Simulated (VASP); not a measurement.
# YZn (Pm-3m) in VASP: a series of runs, part 2 of 2

VASP 6.6.1.

### Step 3. Relaxation of cell and atoms, r2SCAN

This run uses another cell than the first one, of 22.56 Å³/atom.

Input file POSCAR:

```
YZn
1.0
    3.5600000000      0.0000000000      0.0000000000
    0.0000000000      3.5600000000      0.0000000000
    0.0000000000      0.0000000000      3.5600000000
Y Zn
1 1
Direct
    0.0000000000      0.0000000000      0.0000000000
    0.5000000000      0.5000000000      0.5000000000
```

Input file INCAR.step1:

```
SYSTEM = YZn
ALGO = Normal ; EDIFF = 1E-4
ENCUT = 600 ; GGA = PE
ISMEAR = -1 ; LASPH = .TRUE.
LCHARG = .FALSE. ; LREAL = .FALSE.
LWAVE = .TRUE. ; NELM = 60
PREC = Accurate ; SIGMA = 0.1
```

Input file INCAR.step2:

```
SYSTEM = YZn
ALGO = Normal ; EDIFF = 1E-6
EDIFFG = -0.01 ; ENCUT = 600
IBRION = 2 ; ISIF = 3
ISMEAR = -1 ; ISTART = 1
LASPH = .TRUE. ; LCHARG = .FALSE.
LMIXTAU = .TRUE. ; LREAL = .FALSE.
LWAVE = .FALSE. ; METAGGA = R2SCAN
NELM = 60 ; NSW = 80
PREC = Accurate ; SIGMA = 0.1
```

Input file KPOINTS:

```
k-points
0
G
  7 7 7
  0 0 0
```

Potentials or basis: VASP PAW PBE potentials, release 64 (Y_sv, Zn).

Started as:

```sh
$ cat potpaw_PBE.64/Y_sv/POTCAR potpaw_PBE.64/Zn/POTCAR > POTCAR
$ cp INCAR.step1 INCAR
$ mpirun -np 1 vasp_std > vasp.out
$ cp INCAR.step2 INCAR
$ mpirun -np 1 vasp_std > vasp.out
```

OUTCAR:

```text
SYSTEM = YZn
   EDIFF = 1E-6
   EDIFFG = -0.01
   ENCUT = 600
   IBRION = 2
   ISIF = 3
   ISMEAR = -1
   ISTART = 1
   LASPH = .TRUE.
   LREAL = .FALSE.
   METAGGA = R2SCAN
   NELM = 60
   NSW = 80
   PREC = Accurate

 ion  position               nearest neighbor table
   1  0.000  0.000  0.000-   2 3.08   2 3.08   2 3.08   2 3.08   2 3.08   2 3.08   2 3.08   2 3.08

   2  0.500  0.500  0.500-   1 3.08   1 3.08   1 3.08   1 3.08   1 3.08   1 3.08   1 3.08   1 3.08

  LATTYP: Found a simple cubic cell.
[... 591 lines left out ...]

  FORCE on cell =-STRESS in cart. coord.  units (eV):
  Direction    XX          YY          ZZ          XY          YZ          ZX
  --------------------------------------------------------------------------------------
  -------------------------------------------------------------------------------------
  Total       -0.0144546     -0.0144546     -0.0144546     -0.0000000      0.0000000     -0.0000000
  in kB       -0.5113048     -0.5113048     -0.5113048     -0.0000000      0.0000000     -0.0000000
  external PRESSURE =      -0.5113048 kB  Pullay stress =       0.0000000 kB

 VOLUME and BASIS-vectors are now :
 -----------------------------------------------------------------------------
  energy-cutoff  :      600.00
  volume of cell :       45.29
      direct lattice vectors                 reciprocal lattice vectors
     3.564611791  0.000000000 -0.000000000     0.280535458 -0.000000000 -0.000000000
     0.000000000  3.564611791  0.000000000    -0.000000000  0.280535458  0.000000000
     0.000000000  0.000000000  3.564611791     0.000000000 -0.000000000  0.280535458

 POSITION                                       TOTAL-FORCE (eV/Angst)
 -----------------------------------------------------------------------------------
      0.00000      0.00000      0.00000        -0.000000      0.000000      0.000000
      1.78231      1.78231      1.78231         0.000000      0.000000      0.000000
 -----------------------------------------------------------------------------------
    total drift:                                0.000000      0.000000      0.000000

  FREE ENERGIE OF THE ION-ELECTRON SYSTEM (eV)
  ---------------------------------------------------
  free  energy   TOTEN  =       -30.0329548899 eV

  energy  without entropy=      -29.9847568239  energy(sigma->0) =      -30.00885586

 reached required accuracy - stopping structural energy minimisation
```

OSZICAR.step1:

```text
N       E                     dE             d eps       ncg     rms          rms(c)
DAV:   1     0.112640090782E+03    0.11264E+03   -0.13216E+04   600   0.203E+03
DAV:   2    -0.431070213991E+01   -0.11695E+03   -0.11559E+03   691   0.355E+02
DAV:   3    -0.862639599690E+01   -0.43157E+01   -0.42690E+01   766   0.652E+01
DAV:   4    -0.874447481925E+01   -0.11808E+00   -0.11803E+00   861   0.849E+00
DAV:   5    -0.874550087432E+01   -0.10261E-02   -0.10260E-02   728   0.759E-01    0.286E+01
DAV:   6    -0.837498322377E+01    0.37052E+00   -0.10489E+00   761   0.147E+01    0.174E+01
DAV:   7    -0.833854945936E+01    0.36434E-01   -0.70533E-01   892   0.652E+00    0.343E+00
DAV:   8    -0.832460839599E+01    0.13941E-01   -0.11584E-01   733   0.419E+00    0.738E-01
DAV:   9    -0.832074559461E+01    0.38628E-02   -0.34881E-02   691   0.153E+00    0.151E-01
DAV:  10    -0.832063733127E+01    0.10826E-03   -0.24257E-03   750   0.355E-01    0.461E-02
DAV:  11    -0.832063408470E+01    0.32466E-05   -0.10315E-04   469   0.101E-01
   1 F= -.83206341E+01 E0= -.82889119E+01  d E =-.634443E-01
```

Wall time 3.6 min (1 thread of Intel Xeon 8259CL, shared host); peak memory 0.19 GiB.

Results:

| Quantity | Value |
| --- | --- |
| Free energy | -30.0330 eV |
| Relaxed volume | 22.65 Å³/atom |
| Relaxed cell | a = 3.565 Å, b = 3.565 Å, c = 3.565 Å, α = 90.00°, β = 90.00°, γ = 90.00° |
| Space group after relaxing (to 0.1 Å) | Pm-3m (No. 221) |
| Energy gained by relaxing | 0.0 meV/atom |
| Ionic steps | 2 |
| Pressure after relaxing | -0.1 GPa |
| Band gap on the k mesh | zero (an odd number of electrons rules out a gap without spin polarisation) |

Final structure:
```
Y Zn
1.0
     3.56461    0.00000    0.00000
     0.00000    3.56461    0.00000
     0.00000    0.00000    3.56461
Y Zn
1 1
Direct
  0.00000 0.00000 0.00000
  0.50000 0.50000 0.50000
```

Caveat: the PAW data sets were made with another functional, which shifts forces and pressure a little.

### Step 4. Relaxation of cell and atoms, r2SCAN, target pressure 10 GPa, at which the enthalpy is minimised

This run uses another cell than the first one, of 22.56 Å³/atom.

POSCAR is that of step 3.

Input file INCAR.step1:

```
SYSTEM = YZn
PREC = Accurate
ENCUT = 600
ISMEAR = -1
SIGMA = 0.1
LREAL = .False.
LASPH = .True.
NELM = 80
GGA = PE
ALGO = Normal
EDIFF = 1E-4
LWAVE = .True.
LCHARG = .False.
```

Input file INCAR.step2:

```
SYSTEM = YZn
PREC = Accurate
ENCUT = 600
EDIFF = 1E-6
ISMEAR = -1
SIGMA = 0.1
LREAL = .False.
LASPH = .True.
NELM = 80
ALGO = Normal
ISIF = 3
LWAVE = .False.
LCHARG = .False.
METAGGA = R2SCAN
LMIXTAU = .True.
IBRION = 2
NSW = 80
EDIFFG = -0.01
PSTRESS = 100.0
ISTART = 1
```

Input file KPOINTS:

```
Automatic mesh
0
Gamma
  7 7 7
  0 0 0
```

Started as:

```sh
$ cat potpaw_PBE.64/Y_sv/POTCAR potpaw_PBE.64/Zn/POTCAR > POTCAR
$ cp INCAR.step1 INCAR
$ mpirun -np 1 vasp_std > vasp.out
$ cp INCAR.step2 INCAR
$ mpirun -np 1 vasp_std > vasp.out
```

It took 5 min on 1 thread of Intel Xeon 8259CL, shared host; peak memory 0.2 GiB.

Results (log left out):

- Free energy: -29.8899 eV
- Relaxed volume: 20.08 Å³/atom
- Relaxed cell: a = 3.425 Å, b = 3.425 Å, c = 3.425 Å, α = 90.00°, β = 90.00°, γ = 90.00°
- Space group after relaxing (to 0.1 Å): Pm-3m (No. 221)
- Energy change on relaxing (the run minimises the enthalpy): +71.5 meV/atom
- Ionic steps: 3
- Pressure after relaxing: 9.9 GPa
- Band gap on the k mesh: zero (an odd number of electrons rules out a gap without spin polarisation)

Step by step:
```
step  energy change (eV)  largest force (eV/Å)  pressure (GPa)  volume (Å³)
   1              0.0000                0.0000            0.19        45.12
   2              0.4663                0.0000           20.72        36.69
   3              0.1430                0.0000            9.94        40.16
```

Final structure:
```xyz
2
Lattice="3.4246 0.0000 0.0000 0.0000 3.4246 0.0000 0.0000 0.0000 3.4246" Properties=species:S:1:pos:R:3 pbc="T T T"
Y     0.0000    0.0000    0.0000
Zn    1.7123    1.7123    1.7123
```

Levels at points of the mesh, in eV from the Fermi level:
| k point | band 9 | band 10 | band 11 | band 12 | band 13 | band 14 |
| --- | --- | --- | --- | --- | --- | --- |
| (0.00, 0.00, 0.00) | -7.35 | -7.35 | 0.01 | 0.01 | 5.14 | 5.14 |

Caveat: the cell is relaxed towards a set pressure, so the run minimises the enthalpy, not the energy; the PAW data sets were made with another functional, which shifts forces and pressure a little.

### Step 5. Relaxation of cell and atoms, r2SCAN, target pressure 20 GPa, at which the enthalpy is minimised

This run uses another cell than the first one, of 22.56 Å³/atom.

POSCAR is that of step 4.

Input file INCAR.step1:

```
SYSTEM = YZn
PREC     = Accurate       ! precision mode
ENCUT    = 600            ! plane-wave cutoff, eV
ISMEAR   = -1             ! smearing method
SIGMA    = 0.1            ! smearing width, eV
LREAL    = .FALSE.        ! projectors in reciprocal space
LASPH    = .TRUE.         ! aspherical terms in the spheres
NELM     = 100            ! most SCF steps
GGA      = PE             ! functional
ALGO     = Normal         ! electronic algorithm
EDIFF    = 1E-4           ! SCF threshold, eV
LWAVE    = .TRUE.         ! write WAVECAR
LCHARG   = .FALSE.        ! write CHGCAR
```

Input file INCAR.step2:

```
SYSTEM = YZn
PREC     = Accurate       ! precision mode
ENCUT    = 600            ! plane-wave cutoff, eV
EDIFF    = 1E-6           ! SCF threshold, eV
ISMEAR   = -1             ! smearing method
SIGMA    = 0.1            ! smearing width, eV
LREAL    = .FALSE.        ! projectors in reciprocal space
LASPH    = .TRUE.         ! aspherical terms in the spheres
NELM     = 100            ! most SCF steps
ALGO     = Normal         ! electronic algorithm
ISIF     = 3              ! what is computed and relaxed
LWAVE    = .FALSE.        ! write WAVECAR
LCHARG   = .FALSE.        ! write CHGCAR
METAGGA  = R2SCAN         ! meta-GGA
LMIXTAU  = .TRUE.       
IBRION   = 2              ! ionic algorithm
NSW      = 80             ! ionic steps
EDIFFG   = -0.01          ! ionic threshold
PSTRESS  = 200.0        
ISTART   = 1
```

Input file KPOINTS:

```
Automatic mesh
0
G
  7 7 7
  0 0 0
```

Started as:

```sh
$ cat potpaw_PBE.64/Y_sv/POTCAR potpaw_PBE.64/Zn/POTCAR > POTCAR
$ cp INCAR.step1 INCAR
$ mpirun -np 1 vasp_std > vasp.out
$ cp INCAR.step2 INCAR
$ mpirun -np 1 vasp_std > vasp.out
```

Run time: 13 min. Hardware: 1 thread of Intel Xeon 8259CL, shared host; peak memory 0.2 GiB.

Results (log left out):

```
Free energy                                                : -29.5877 eV
Relaxed volume                                             : 18.43 Å³/atom
Relaxed cell                                               : a = 3.328 Å, b = 3.328 Å, c = 3.328 Å, α = 90.00°, β = 90.00°, γ = 90.00°
Space group after relaxing (to 0.1 Å)                      : Pm-3m (No. 221)
Energy change on relaxing (the run minimises the enthalpy) : +222.6 meV/atom
Ionic steps                                                : 7
Pressure after relaxing                                    : 20.1 GPa
Band gap on the k mesh                                     : zero (an odd number of electrons rules out a gap without spin polarisation)
```

Step by step:
```csv
step,energy change (eV),largest force (eV/Å),pressure (GPa),volume (Å³)
1,0.0000,0.0000,0.19,45.12
2,2.3122,0.0000,65.96,29.25
3,0.4012,0.0000,18.76,37.22
4,0.4356,0.0000,19.77,36.93
5,0.4546,0.0000,20.29,36.78
6,0.4351,0.0000,19.79,36.93
7,0.4452,0.0000,20.07,36.85
```

Final structure:
```
Y Zn
1.0
     3.32780    0.00000    0.00000
     0.00000    3.32780    0.00000
     0.00000    0.00000    3.32780
Y Zn
1 1
Direct
  0.00000 0.00000 0.00000
  0.50000 0.50000 0.50000
```

Levels at points of the mesh, in eV from the Fermi level:
| k point | band 9 | band 10 | band 11 | band 12 | band 13 | band 14 |
| --- | --- | --- | --- | --- | --- | --- |
| (0.00, 0.00, 0.00) | -7.52 | -7.52 | -0.07 | -0.07 | 5.56 | 5.56 |

Caveat: the cell is relaxed towards a set pressure, so the run minimises the enthalpy, not the energy; the volume moved by over 15 % at a fixed basis, so the end points are rough; the PAW data sets were made with another functional, which shifts forces and pressure a little.

### Step 6. Relaxation of cell and atoms, r2SCAN, target pressure 30 GPa, at which the enthalpy is minimised

This run uses another cell than the first one, of 22.56 Å³/atom.

POSCAR is that of step 5.

Input file INCAR.step1:

```
  ALGO = Normal
  EDIFF = 1E-4
  ENCUT = 600
  GGA = PE
  ISMEAR = -1
  LASPH = True
  LCHARG = False
  LREAL = False
  LWAVE = True
  NELM = 60
  PREC = Accurate
  SIGMA = 0.1
```

Input file INCAR.step2:

```
  ALGO = Normal
  EDIFF = 1E-6
  EDIFFG = -0.01
  ENCUT = 600
  IBRION = 2
  ISIF = 3
  ISMEAR = -1
  ISTART = 1
  LASPH = True
  LCHARG = False
  LMIXTAU = True
  LREAL = False
  LWAVE = False
  METAGGA = R2SCAN
  NELM = 60
  NSW = 80
  PREC = Accurate
  PSTRESS = 300.0
  SIGMA = 0.1
```

Input file KPOINTS:

```
k-points
0
Gamma
  7 7 7
```

Potentials or basis: VASP PAW PBE potentials, release 64 (Y_sv, Zn).

Started as:

```sh
$ cat potpaw_PBE.64/Y_sv/POTCAR potpaw_PBE.64/Zn/POTCAR > POTCAR
$ cp INCAR.step1 INCAR
$ mpirun -np 1 vasp_std > vasp.out
$ cp INCAR.step2 INCAR
$ mpirun -np 1 vasp_std > vasp.out
```

It took 11 min on 1 thread of Intel Xeon 8259CL, shared host; peak memory 0.21 GiB.

It converged, with:

```
Free energy                                                : -29.2215 eV
Relaxed volume                                             : 17.24 Å³/atom
Relaxed cell                                               : a = 3.255 Å, b = 3.255 Å, c = 3.255 Å, α = 90.00°, β = 90.00°, γ = 90.00°
Space group after relaxing (to 0.1 Å)                      : Pm-3m (No. 221)
Energy change on relaxing (the run minimises the enthalpy) : +405.7 meV/atom
Ionic steps                                                : 5
Pressure after relaxing                                    : 30.0 GPa
Band gap on the k mesh                                     : zero (an odd number of electrons rules out a gap without spin polarisation)
```

The path:
```tsv
step	energy change (eV)	largest force (eV/Å)	pressure (GPa)	volume (Å³)
1	0.0000	0.0000	0.19	45.12
2	6.5825	0.0000	165.06	22.89
3	0.6310	0.0000	25.31	35.53
4	0.7550	0.0000	28.56	34.79
5	0.8114	0.0000	30.03	34.49
```

Final structure:
```
Y Zn
1.0
     3.25498    0.00000    0.00000
     0.00000    3.25498    0.00000
     0.00000    0.00000    3.25498
Y Zn
1 1
Direct
  0.00000 0.00000 0.00000
  0.50000 0.50000 0.50000
```

Levels at points of the mesh, in eV from the Fermi level:
```csv
k point,band 8,band 9,band 10,band 11,band 12,band 13,band 14,band 15
"(0.00, 0.00, 0.00)",-7.69,-7.69,-7.69,-0.15,-0.15,5.90,5.90,5.90
```

Caveat: the cell is relaxed towards a set pressure, so the run minimises the enthalpy, not the energy; the volume moved by over 15 % at a fixed basis, so the end points are rough; the PAW data sets were made with another functional, which shifts forces and pressure a little.

### Step 7. The runs side by side

| task | cell | cutoff (eV) | gap on the mesh (eV) | pressure (GPa) |
| --- | --- | --- | --- | --- |
| single point | a = 3.563 Å, 2 atoms | 520 | none | 0.1 |
| relaxation of cell and atoms | relaxed from a = 3.560 Å, 2 atoms | 600 | none | -0.1 |
| relaxation of cell and atoms | relaxed to 10 GPa from a = 3.560 Å, 2 atoms | 600 | none | 9.9 |
| relaxation of cell and atoms | relaxed to 20 GPa from a = 3.560 Å, 2 atoms | 600 | none | 20.1 |
| relaxation of cell and atoms | relaxed to 30 GPa from a = 3.560 Å, 2 atoms | 600 | none | 30.0 |

Alike in all rows: level r2SCAN; potentials or basis VASP PAW PBE potentials, release 64 (Y_sv, Zn); no spin polarisation; k mesh 7 × 7 × 7; smearing fermi-dirac 0.1 eV.

Caveats: the PAW data sets were made with another functional, which shifts forces and pressure a little; the cell is relaxed towards a set pressure, so the run minimises the enthalpy, not the energy (at least some runs); the volume moved by over 15 % at a fixed basis, so the end points are rough (at least some runs).

Absolute energies hang on the potentials; compare differences alone.
